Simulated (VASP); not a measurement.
# LuPt3 (Pm-3m) in VASP: a series of runs, part 2 of 2

VASP 6.6.1. Earlier steps stand in the parts before.

## Step 5: Single point, r2SCAN

This run uses another cell than the first one, of 17.32 Å³/atom.

POSCAR

```
LuPt3
1.0
    4.1067697000      0.0000000000      0.0000000000
    0.0000000000      4.1067697000      0.0000000000
    0.0000000000      0.0000000000      4.1067697000
Lu Pt
1 3
Direct
    0.0000000000      0.0000000000      0.0000000000
    0.0000000000      0.5000000000      0.5000000000
    0.5000000000      0.0000000000      0.5000000000
    0.5000000000      0.5000000000      0.0000000000
```

INCAR.step1

```
SYSTEM = LuPt3
  PREC = Accurate
  ENCUT = 520
  ISMEAR = -1
  SIGMA = 0.1
  LREAL = .FALSE.
  LASPH = .TRUE.
  NELM = 100
  NBANDS = 36
  GGA = PE
  ALGO = Normal
  EDIFF = 1E-4
  LWAVE = .TRUE.
  LCHARG = .FALSE.
```

INCAR.step2

```
SYSTEM = LuPt3
  PREC = Accurate
  ENCUT = 520
  EDIFF = 1E-6
  ISMEAR = -1
  SIGMA = 0.1
  LREAL = .FALSE.
  LASPH = .TRUE.
  NELM = 100
  ALGO = Normal
  ISIF = 2
  LWAVE = .FALSE.
  LCHARG = .FALSE.
  METAGGA = R2SCAN
  LMIXTAU = .TRUE.
  NBANDS = 36
  ISTART = 1
```

KPOINTS

```
Automatic mesh
0
G
  8 8 8
  0 0 0
```

Potentials or basis: VASP PAW PBE potentials, release 64 (Lu, Pt).

The run is started by

```
cat potpaw_PBE.64/Lu/POTCAR potpaw_PBE.64/Pt/POTCAR > POTCAR
cp INCAR.step1 INCAR
mpirun -np 1 vasp_std > vasp.out
cp INCAR.step2 INCAR
mpirun -np 1 vasp_std > vasp.out
```

OUTCAR:

```text
SYSTEM = LuPt3
   PREC = Accurate
   ENCUT = 520
   EDIFF = 1E-6
   ISMEAR = -1
   LREAL = .FALSE.
   LASPH = .TRUE.
   NELM = 100
   ISIF = 2
   METAGGA = R2SCAN
   ISTART = 1

 ion  position               nearest neighbor table
   1  0.000  0.000  0.000-   2 2.90   3 2.90   4 2.90   2 2.90   3 2.90   2 2.90   4 2.90   2 2.90
                             3 2.90   4 2.90   3 2.90   4 2.90
   2  0.000  0.500  0.500-   1 2.90   3 2.90   4 2.90   1 2.90   4 2.90   1 2.90   3 2.90   1 2.90
[... 1142 lines left out ...]
  --------------------------------------------------------------------------------------
  -------------------------------------------------------------------------------------
  Total       -2.7599278     -2.7599278     -2.7599278     -0.0000000      0.0000000     -0.0000000
  in kB      -63.8421144    -63.8421144    -63.8421144     -0.0000000      0.0000000     -0.0000000
  external PRESSURE =     -63.8421144 kB  Pullay stress =       0.0000000 kB

 VOLUME and BASIS-vectors are now :
 -----------------------------------------------------------------------------
  energy-cutoff  :      520.00
  volume of cell :       69.26
      direct lattice vectors                 reciprocal lattice vectors
     4.106769700  0.000000000  0.000000000     0.243500384  0.000000000  0.000000000
     0.000000000  4.106769700  0.000000000     0.000000000  0.243500384  0.000000000
     0.000000000  0.000000000  4.106769700     0.000000000  0.000000000  0.243500384

 POSITION                                       TOTAL-FORCE (eV/Angst)
 -----------------------------------------------------------------------------------
      0.00000      0.00000      0.00000         0.000000      0.000000      0.000000
      0.00000      2.05338      2.05338         0.000000      0.000000      0.000000
      2.05338      0.00000      2.05338         0.000000      0.000000      0.000000
      2.05338      2.05338      0.00000         0.000000      0.000000      0.000000
 -----------------------------------------------------------------------------------
    total drift:                                0.000000     -0.000000     -0.000000

  FREE ENERGIE OF THE ION-ELECTRON SYSTEM (eV)
  ---------------------------------------------------
  free  energy   TOTEN  =      -197.0196322913 eV

  energy  without entropy=     -196.9238307865  energy(sigma->0) =     -196.97173154
```

OUTCAR.step1:

```text
SYSTEM = LuPt3
   PREC = Accurate
   ENCUT = 520
   ISMEAR = -1
   LREAL = .FALSE.
   LASPH = .TRUE.
[... 1168 lines left out ...]
      0.00000      2.05338      2.05338         0.000000      0.000000      0.000000
      2.05338      0.00000      2.05338         0.000000      0.000000      0.000000
      2.05338      2.05338      0.00000         0.000000      0.000000      0.000000
 -----------------------------------------------------------------------------------
    total drift:                                0.000000     -0.000000     -0.000000

  FREE ENERGIE OF THE ION-ELECTRON SYSTEM (eV)
  ---------------------------------------------------
  free  energy   TOTEN  =       -26.9136279577 eV

  energy  without entropy=      -26.8130592453  energy(sigma->0) =      -26.86334360
```

OSZICAR.step1:

```text
N       E                     dE             d eps       ncg     rms          rms(c)
DAV:   1     0.399272255435E+03    0.39927E+03   -0.24103E+04  3784   0.467E+03
DAV:   2     0.206527372895E+02   -0.37862E+03   -0.35823E+03  3044   0.741E+02
DAV:   3    -0.261732521099E+02   -0.46826E+02   -0.44636E+02  2732   0.134E+02
DAV:   4    -0.287377253097E+02   -0.25645E+01   -0.25356E+01  3236   0.323E+01
DAV:   5    -0.288450115993E+02   -0.10729E+00   -0.10718E+00  3460   0.540E+00    0.151E+01
DAV:   6    -0.271065723475E+02    0.17384E+01   -0.88457E+00  3708   0.506E+01    0.737E+00
DAV:   7    -0.269443732326E+02    0.16220E+00   -0.82495E-01  3748   0.482E+01    0.385E+00
DAV:   8    -0.269160846402E+02    0.28289E-01   -0.19658E-01  3936   0.594E+00    0.833E-01
DAV:   9    -0.269133681476E+02    0.27165E-02   -0.20527E-02  3916   0.476E+00    0.254E-01
DAV:  10    -0.269137265309E+02   -0.35838E-03   -0.23620E-03  3808   0.841E-01    0.881E-02
DAV:  11    -0.269136077075E+02    0.11882E-03   -0.42395E-04  2804   0.702E-01    0.159E-02
DAV:  12    -0.269136279577E+02   -0.20250E-04   -0.18239E-04  1840   0.788E-02
   1 F= -.26913628E+02 E0= -.26863344E+02  d E =-.100569E+00
```

Wall time 5.7 min (1 thread of Intel Xeon 8259CL, shared host); peak memory 0.24 GiB.

What came out:

| Quantity | Value |
| --- | --- |
| Free energy | -197.0196 eV |
| Pressure | -6.4 GPa |
| Band gap on the k mesh | zero (an odd number of electrons rules out a gap without spin polarisation) |

Caveat: the cell stands under tension; the PAW data sets were made with another functional, which shifts forces and pressure a little; spin-orbit coupling is left out, which moves the levels of the heavy elements.

## Step 6: Overview

```csv
cell,gap on the mesh (eV),pressure (GPa)
"a = 4.053 Å, 4 atoms",none,0.8
"a = 4.080 Å, 4 atoms",none,-3.0
"a = 4.107 Å, 4 atoms",none,-6.4
```

Alike in all rows: task single point; level r2SCAN; potentials or basis VASP PAW PBE potentials, release 64 (Lu, Pt); no spin polarisation; k mesh 8 × 8 × 8; cutoff (eV) 520; smearing fermi-dirac 0.1 eV.

Caveats: the PAW data sets were made with another functional, which shifts forces and pressure a little; spin-orbit coupling is left out, which moves the levels of the heavy elements; the cell stands under tension (at least some runs).

Total energies depend on the potentials used, so only differences within one code and one set of settings carry meaning.
